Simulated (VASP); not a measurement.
# MnAs with PBE + D3(BJ) + U: from relaxation to properties, part 2 of 7

What structure and properties does PBE + D3(BJ) + U give MnAs, and how near are they to the measured ones? The start is a cell from a database of measured crystal structures.

VASP 6.6.1; PBE with D3(BJ), DFT+U (Mn d 3 eV), spin-polarised from a ferromagnetic start; plane waves and PAW (Mn_pv, As).

Still holding for the runs below: The magnetic state follows from one typed start and may not be the lowest. The k-mesh is coarse for a metal. A U on the itinerant d states of such a compound is hard to justify; it moves the bands at the Fermi level and favours large moments.

So far: Set-up; Relaxing cell and atoms (PBE + D3(BJ) + U).

The database entry behind the starting cell differs from later determinations by our own check (0.1 to 0.3 % short, probably kX units), so it need not match the best structure at ambient conditions.

## Step 2: Relaxing cell and atoms (PBE + D3(BJ) + U) (continued)

Step by step:

| step | energy less that of the first step (eV) | largest force (eV/Å) | pressure (GPa) | volume (Å³) |
| --- | --- | --- | --- | --- |
| 1 | 0.0000 | 0.0000 | 5.00 | 67.84 |
| 2 | -0.0897 | 0.0000 | -0.12 | 73.17 |
| 3 | -0.0897 | 0.0000 | -0.13 | 73.17 |
| 4 | -0.0962 | 0.0000 | -0.14 | 73.30 |
| 5 | -0.0987 | 0.0000 | -0.28 | 73.48 |
| 6 | -0.0989 | 0.0000 | -0.29 | 73.44 |
| 7 | -0.0990 | 0.0000 | 0.15 | 73.02 |
| 8 | -0.0991 | 0.0000 | -0.05 | 73.18 |

| conventional cell, symmetrised | before | after | change |
| --- | --- | --- | --- |
| a (Å) | 3.710 | 3.762 | +1.4 % |
| b (Å) | 3.710 | 3.762 | +1.4 % |
| c (Å) | 5.691 | 5.971 | +4.9 % |
| volume (Å³/atom) | 16.96 | 18.30 | +7.9 % |

Final coordinates:

```xyz
4
Lattice="3.7619 0.0000 0.0000 -1.8810 3.2579 0.0000 0.0000 0.0000 5.9710" Properties=species:S:1:pos:R:3 pbc="T T T"
Mn    0.0000    0.0000    0.0000
Mn    0.0000    0.0000    2.9855
As    0.0000    2.1719    1.4928
As    1.8810    1.0860    4.4783
```

This step gave:

```
electrons                                         : 36
bands                                             : 26
irreducible k-points                              : 21
symmetry operations                               : 24
free energy (TOTEN)                               : -26.24 eV
energy at zero smearing                           : -26.23 eV
Fermi energy                                      : 6.266 eV
pressure                                          : -0.05379 GPa
moment of the cell, from the last line of the log : 7.992 μB
metallic                                          : yes
SCF cycles over all ionic steps                   : 67
```

Spin moment in the PAW sphere by atom:

| atom | spin moment in the PAW sphere (μB) |
| --- | --- |
| Mn1 | 4.13 |
| Mn2 | 4.13 |
| As3 | -0.20 |
| As4 | -0.20 |

It ends with forces that vanish by symmetry and a pressure of -0.05 GPa. The volume lies +7.9 % from that of the database's start.

## Step 3: Second relaxation

A relaxation keeps the plane waves of the cell it began with, so it is repeated from the new cell, on a basis made for it.

Input file INCAR:

```
SYSTEM = MnAs
PREC = Accurate
ENCUT = 400
EDIFF = 1E-06
NELM = 100
ISMEAR = 0
SIGMA = 0.05
LREAL = .FALSE.
ALGO = Normal
GGA = PE
IVDW = 12
NBANDS = 26
ISPIN = 2
MAGMOM = 4 4 0 0
LDAU = .TRUE.
LDAUTYPE = 2
LDAUL = 2 -1
LDAUU = 3 0
LDAUJ = 0 0
LDAUPRINT = 1
LASPH = .TRUE.
LMAXMIX = 4
LORBIT = 11
LWAVE = .FALSE.
LCHARG = .FALSE.
KPAR = 4
IBRION = 2
NSW = 60
ISIF = 3
EDIFFG = -0.01
```

Input file POSCAR:

```
MnAs
1.0
    3.7619062128      0.0000000000      0.0000000000
   -1.8809531064      3.2579063469      0.0000000000
    0.0000000000      0.0000000000      5.9710216440
Mn As
2 2
Direct
    0.0000000000      0.0000000000      0.0000000000
    0.0000000000      0.0000000000      0.5000000000
    0.3333333333      0.6666666667      0.2500000000
    0.6666666667      0.3333333333      0.7500000000
```

Input file KPOINTS:

```
Automatic mesh
0
Gamma
6 6 4
0 0 0
```

The projector-augmented-wave data sets are Mn_pv and As (PBE family, release 64).

Started as:

```console
$ mpirun -np 4 vasp_std
```

The log of the run:

```text
[... set-up lines as in an earlier step ...]
 entering main loop
       N       E                     dE             d eps       ncg     rms          rms(c)
DAV:   1     0.293964868824E+03    0.29396E+03   -0.17726E+04  2456   0.123E+03
DAV:   2    -0.801146953316E+01   -0.30198E+03   -0.29087E+03  2210   0.360E+02
DAV:   3    -0.253645421535E+02   -0.17353E+02   -0.16921E+02  2548   0.926E+01
DAV:   4    -0.257302669086E+02   -0.36572E+00   -0.36456E+00  2412   0.129E+01
DAV:   5    -0.257349797447E+02   -0.47128E-02   -0.47120E-02  2494   0.172E+00    0.152E+01
DAV:   6    -0.256177881176E+02    0.11719E+00   -0.29889E+01  2350   0.569E+01    0.195E+01
DAV:   7    -0.247882532509E+02    0.82953E+00   -0.56145E+00  2294   0.273E+01    0.737E+00
DAV:   8    -0.248809674699E+02   -0.92714E-01   -0.44806E-01  2540   0.504E+00    0.432E+00
DAV:   9    -0.248479752658E+02    0.32992E-01   -0.96319E-02  2462   0.286E+00    0.177E+00
DAV:  10    -0.248794794079E+02   -0.31504E-01   -0.29258E-02  2394   0.189E+00    0.472E-01
DAV:  11    -0.248817266750E+02   -0.22473E-02   -0.55178E-03  2478   0.504E-01    0.126E-01
DAV:  12    -0.248818842746E+02   -0.15760E-03   -0.52396E-04  2286   0.179E-01    0.704E-02
DAV:  13    -0.248819399850E+02   -0.55710E-04   -0.10834E-04  2614   0.775E-02    0.418E-02
DAV:  14    -0.248819466505E+02   -0.66654E-05   -0.17429E-05  2318   0.339E-02    0.280E-02
DAV:  15    -0.248819518175E+02   -0.51670E-05   -0.44785E-06  2070   0.196E-02    0.728E-03
DAV:  16    -0.248819516972E+02    0.12031E-06   -0.25292E-06  1770   0.929E-03
   1 F= -.26254900E+02 E0= -.26254278E+02  d E =-.262549E+02  mag=     7.9928
 curvature:   0.00 expect dE= 0.000E+00 dE for cont linesearch  0.000E+00
 trial: gam= 0.00000 g(F)=  0.154E-46 g(S)=  0.475E-06 ort = 0.000E+00 (trialstep = 0.100E+01)
 search vector abs. value=  0.475E-06
 reached required accuracy - stopping structural energy minimisation
```

Wall time 22 s (4 MPI ranks of Intel Xeon Platinum 8259CL at 2.50GHz (Skylake/Cascade Lake), shared host); peak memory 0.89 GiB.

Parts of OUTCAR (step 3):

```text
  LATTYP: Found a hexagonal cell.
 ALAT       =     3.7619062128
 C/A-ratio  =     1.5872329894

 Found     21 irreducible k-points:

   dimension x,y,z NGX =    28 NGY =   28 NGZ =   40
   dimension x,y,z NGXF=    56 NGYF=   56 NGZF=   80

   ENCUT  =  400.0 eV  29.40 Ry    5.42 a.u.   6.13  6.13  9.74*2*pi/ulx,y,z

   NELECT =      36.0000    total number of electrons

atom =   1  type =  1  l = 2

 onsite density matrix

spin component  1

  0.9044 -0.0000  0.0000  0.0214  0.0000
 -0.0000  0.8861 -0.0000 -0.0000  0.0214
  0.0000 -0.0000  0.9206  0.0000 -0.0000
  0.0214 -0.0000  0.0000  0.8861 -0.0000
  0.0000  0.0214 -0.0000 -0.0000  0.9044

spin component  2

  0.0763  0.0000  0.0000 -0.0639 -0.0000
  0.0000  0.1190  0.0000 -0.0000 -0.0639
  0.0000  0.0000  0.0528  0.0000 -0.0000
 -0.0639 -0.0000  0.0000  0.1190  0.0000
 -0.0000 -0.0639 -0.0000  0.0000  0.0763

 occupancies and eigenvectors

  o =  0.0302  v =  0.0000  0.0000  0.0000  0.0000  0.0000 -0.0000  0.5844  0.0000 -0.0000  0.8115      0.0000  0.0000  0.0000  0.0000  0.0000  0.0000  0.0000  0.0000  0.0000  0.0000
  o =  0.0302  v =  0.0000  0.0000  0.0000  0.0000  0.0000 -0.8115 -0.0000  0.0000 -0.5844 -0.0000      0.0000  0.0000  0.0000  0.0000  0.0000  0.0000  0.0000  0.0000  0.0000  0.0000
  o =  0.0528  v =  0.0000  0.0000  0.0000  0.0000  0.0000 -0.0000  0.0000 -1.0000 -0.0000  0.0000      0.0000  0.0000  0.0000  0.0000  0.0000  0.0000  0.0000  0.0000  0.0000  0.0000
  o =  0.1651  v =  0.0000  0.0000  0.0000  0.0000  0.0000  0.0000 -0.8115 -0.0000 -0.0000  0.5844      0.0000  0.0000  0.0000  0.0000  0.0000  0.0000  0.0000  0.0000  0.0000  0.0000
  o =  0.1651  v =  0.0000  0.0000  0.0000  0.0000  0.0000 -0.5844 -0.0000 -0.0000  0.8115  0.0000      0.0000  0.0000  0.0000  0.0000  0.0000  0.0000  0.0000  0.0000  0.0000  0.0000
  o =  0.8720  v =  0.0000 -0.8345  0.0000 -0.0000  0.5510  0.0000  0.0000  0.0000  0.0000  0.0000      0.0000  0.0000  0.0000  0.0000  0.0000  0.0000  0.0000  0.0000  0.0000  0.0000
  o =  0.8720  v =  0.5510  0.0000 -0.0000 -0.8345 -0.0000  0.0000  0.0000  0.0000  0.0000  0.0000      0.0000  0.0000  0.0000  0.0000  0.0000  0.0000  0.0000  0.0000  0.0000  0.0000
  o =  0.9185  v =  0.0000  0.5510  0.0000 -0.0000  0.8345  0.0000  0.0000  0.0000  0.0000  0.0000      0.0000  0.0000  0.0000  0.0000  0.0000  0.0000  0.0000  0.0000  0.0000  0.0000
  o =  0.9185  v = -0.8345  0.0000 -0.0000 -0.5510 -0.0000  0.0000  0.0000  0.0000  0.0000  0.0000      0.0000  0.0000  0.0000  0.0000  0.0000  0.0000  0.0000  0.0000  0.0000  0.0000
  o =  0.9206  v =  0.0000  0.0000 -1.0000  0.0000  0.0000  0.0000  0.0000  0.0000  0.0000  0.0000      0.0000  0.0000  0.0000  0.0000  0.0000  0.0000  0.0000  0.0000  0.0000  0.0000

atom =   2  type =  1  l = 2

 onsite density matrix

spin component  1

  0.9044  0.0000 -0.0000 -0.0214  0.0000
  0.0000  0.8861  0.0000 -0.0000 -0.0214
 -0.0000  0.0000  0.9206  0.0000 -0.0000
 -0.0214 -0.0000  0.0000  0.8861  0.0000
  0.0000 -0.0214 -0.0000  0.0000  0.9044

spin component  2

  0.0763 -0.0000  0.0000  0.0639 -0.0000
 -0.0000  0.1190 -0.0000 -0.0000  0.0639
  0.0000 -0.0000  0.0528 -0.0000 -0.0000
  0.0639 -0.0000 -0.0000  0.1190 -0.0000
 -0.0000  0.0639 -0.0000 -0.0000  0.0763

 occupancies and eigenvectors

  o =  0.0302  v =  0.0000  0.0000  0.0000  0.0000  0.0000 -0.0000 -0.5844  0.0000  0.0000  0.8115      0.0000  0.0000  0.0000  0.0000  0.0000  0.0000  0.0000  0.0000  0.0000  0.0000
  o =  0.0302  v =  0.0000  0.0000  0.0000  0.0000  0.0000 -0.8115  0.0000  0.0000  0.5844 -0.0000      0.0000  0.0000  0.0000  0.0000  0.0000  0.0000  0.0000  0.0000  0.0000  0.0000
  o =  0.0528  v =  0.0000  0.0000  0.0000  0.0000  0.0000  0.0000  0.0000  1.0000 -0.0000 -0.0000      0.0000  0.0000  0.0000  0.0000  0.0000  0.0000  0.0000  0.0000  0.0000  0.0000
  o =  0.1651  v =  0.0000  0.0000  0.0000  0.0000  0.0000  0.0000  0.8115 -0.0000  0.0000  0.5844      0.0000  0.0000  0.0000  0.0000  0.0000  0.0000  0.0000  0.0000  0.0000  0.0000
  o =  0.1651  v =  0.0000  0.0000  0.0000  0.0000  0.0000 -0.5844  0.0000 -0.0000 -0.8115  0.0000      0.0000  0.0000  0.0000  0.0000  0.0000  0.0000  0.0000  0.0000  0.0000  0.0000
  o =  0.8720  v = -0.0000  0.8345  0.0000 -0.0000  0.5510  0.0000  0.0000  0.0000  0.0000  0.0000      0.0000  0.0000  0.0000  0.0000  0.0000  0.0000  0.0000  0.0000  0.0000  0.0000
  o =  0.8720  v =  0.5510  0.0000  0.0000  0.8345  0.0000  0.0000  0.0000  0.0000  0.0000  0.0000      0.0000  0.0000  0.0000  0.0000  0.0000  0.0000  0.0000  0.0000  0.0000  0.0000
  o =  0.9185  v =  0.0000  0.5510 -0.0000 -0.0000 -0.8345  0.0000  0.0000  0.0000  0.0000  0.0000      0.0000  0.0000  0.0000  0.0000  0.0000  0.0000  0.0000  0.0000  0.0000  0.0000
  o =  0.9185  v =  0.8345 -0.0000  0.0000 -0.5510  0.0000  0.0000  0.0000  0.0000  0.0000  0.0000      0.0000  0.0000  0.0000  0.0000  0.0000  0.0000  0.0000  0.0000  0.0000  0.0000
  o =  0.9206  v =  0.0000 -0.0000 -1.0000 -0.0000  0.0000  0.0000  0.0000  0.0000  0.0000  0.0000      0.0000  0.0000  0.0000  0.0000  0.0000  0.0000  0.0000  0.0000  0.0000  0.0000

 E-fermi :   6.2656

 spin component 1
 k-point     1 :       0.0000    0.0000    0.0000
  band No.  band energies     occupation
    ...
     15       1.8321      1.00000
     16       1.8321      1.00000
     17       2.4067      1.00000
     18       2.4067      1.00000
     19       3.4928      1.00000
     20       6.8462      0.00000
     21       6.8462      0.00000
     22       7.3866      0.00000
     23       8.2960      0.00000
     24       8.2960      0.00000
    ...

 k-point     2 :       0.1667    0.0000    0.0000
  band No.  band energies     occupation
    ...
     17       2.3139      1.00000
     18       2.3986      1.00000
     19       3.4712      1.00000
     20       4.8943      1.00000
     21       6.1143      0.99999
     22       6.6828      0.00000
     23       7.5834      0.00000
     24       8.3799      0.00000
     25      11.0042      0.00000
     26      11.7948      0.00000

 k-point     3 :       0.3333   -0.0000    0.0000
  band No.  band energies     occupation
    ...
     18       2.3839      1.00000
     19       3.1276      1.00000
     20       3.3681      1.00000
     21       4.8294      1.00000
     22       4.9588      1.00000
     23       7.0463      0.00000
     24       8.4408      0.00000
     25      10.4705      0.00000
     26      11.0872      0.00000

 k-point     4 :       0.5000   -0.0000    0.0000
  band No.  band energies     occupation
    ...
     19       2.5172      1.00000
     20       3.0211      1.00000
     21       3.9554      1.00000
     22       4.3933      1.00000
     23       6.0816      1.00000
     24       8.4572      0.00000
     25      10.3783      0.00000
     26      10.4511      0.00000

 Edisp (eV)   -1.37295

  Total       0.00435     0.00435    -0.00124    -0.00000     0.00000     0.00000
  in kB       0.09527     0.09527    -0.02718    -0.00000     0.00000     0.00000
  external pressure =        0.05 kB  Pullay stress =        0.00 kB

  energy-cutoff  :      400.00
  volume of cell :       73.18
      direct lattice vectors                 reciprocal lattice vectors
     3.761906213  0.000000000  0.000000000     0.265822682  0.153472797  0.000000000
    -1.880953106  3.257906347  0.000000000     0.000000000  0.306945594  0.000000000
     0.000000000  0.000000000  5.971021644     0.000000000  0.000000000  0.167475528

 POSITION                                       TOTAL-FORCE (eV/Angst)
 -----------------------------------------------------------------------------------
      0.00000      0.00000      0.00000        -0.000000      0.000000     -0.000000
      0.00000      0.00000      2.98551        -0.000000      0.000000     -0.000000
     -0.00000      2.17194      1.49276         0.000000      0.000000     -0.000000
      1.88095      1.08597      4.47827        -0.000000     -0.000000      0.000000
 -----------------------------------------------------------------------------------
    total drift:                               -0.000000      0.000000     -0.000000

  FREE ENERGIE OF THE ION-ELECTRON SYSTEM (eV)
  ---------------------------------------------------
  free  energy   TOTEN  =       -26.2549003568 eV

  energy  without entropy=      -26.2536556776  energy(sigma->0) =      -26.25427802

 total charge
# of ion       s       p       d       tot
------------------------------------------
    1        0.277   6.230   4.925  11.432
    2        0.277   6.230   4.925  11.432
    3        1.242   1.534   0.032   2.807
    4        1.242   1.534   0.032   2.807
--------------------------------------------------
tot          3.038  15.528   9.912  28.478

 magnetization (x)
# of ion       s       p       d       tot
------------------------------------------
    1        0.049   0.033   4.050   4.131
    2        0.049   0.033   4.050   4.131
    3        0.020  -0.226   0.009  -0.197
    4        0.020  -0.226   0.009  -0.197
--------------------------------------------------
tot          0.137  -0.386   8.118   7.869

[... 4 parts as in an earlier step ...]

[... 11 further parts left out ...]
```

Little changed from the start: no atom moved by 0.005 Å and no cell edge by 0.1 %.

This step gave:

| Property | Result |
| --- | --- |
| free energy (TOTEN) | -26.25 eV |
| energy at zero smearing | -26.25 eV |
| pressure | 0.005445 GPa |
| moment of the cell, from the last line of the log | 7.993 μB |
| SCF cycles over all ionic steps | 16 |

It ends with forces that vanish by symmetry and a pressure of 0.01 GPa. The volume moved by under 0.01 %: the run met its threshold at the first step.

(Continued in part 3 of 7.)

[Lines on the potential files, build, host, timing and source positions are cut from VASP's logs without a mark.]

[Logs are printed without paths, hosts, clocks, repeated set-up lines and the standing remarks that a program may print on its own settings, such as how far it seeks lower states.]

[Hosts, paths, dates, database ids (printed as entryN), source tags and the programs' standing remarks are cut or masked in the printed files.]

[A measured line is paired with the nearest computed mode of its activity, which favours agreement.]

[In band tables of VASP the shares of atoms and orbitals are scaled to a sum of 1 inside the atoms' spheres.]
